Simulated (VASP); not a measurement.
BaLi15O8 (a cell with a defect), 24 atoms in the cell. The cell holds a defect, 24 atoms: a = 6.581 Å, b = 6.581 Å, c = 6.581 Å, α = 60.00°, β = 60.00°, γ = 60.00°. 

```yaml
Program: VASP 6.6.1
Task: single point
Functional: PBE
Potentials_or_basis: VASP PAW PBE potentials, release 64 (Ba_sv, Li_sv, O)
Cutoff: 520 eV
k_mesh: 4 × 4 × 4
Occupations: fermi-dirac, width 0.01 eV
Spin: no spin polarisation
Dipole_correction: no
Charge: 1
Further_INCAR_settings: LREAL = Auto; ALGO = Normal; EDIFF = 1e-07; NBANDS = 70; NELECT = 102.0
```

Potentials or basis: VASP PAW PBE potentials, release 64 (Ba_sv, Li_sv, O).

Launch:

```sh
$ cat potpaw_PBE.64/Ba_sv/POTCAR potpaw_PBE.64/Li_sv/POTCAR potpaw_PBE.64/O/POTCAR > POTCAR
$ mpirun -np 1 vasp_std > vasp.out
```

Hardware: 1 thread of Intel(R) Xeon(R) Platinum 8375C CPU @ 2.90GHz (Ice Lake), on a shared host.

Q: How long does it take, and how much memory?

A: It took 10 min on 1 thread of Intel(R) Xeon(R) Platinum 8375C CPU @ 2.90GHz (Ice Lake), on a shared host, peak memory 0.38 GiB. Counts: scf iterations 18, k points 8.
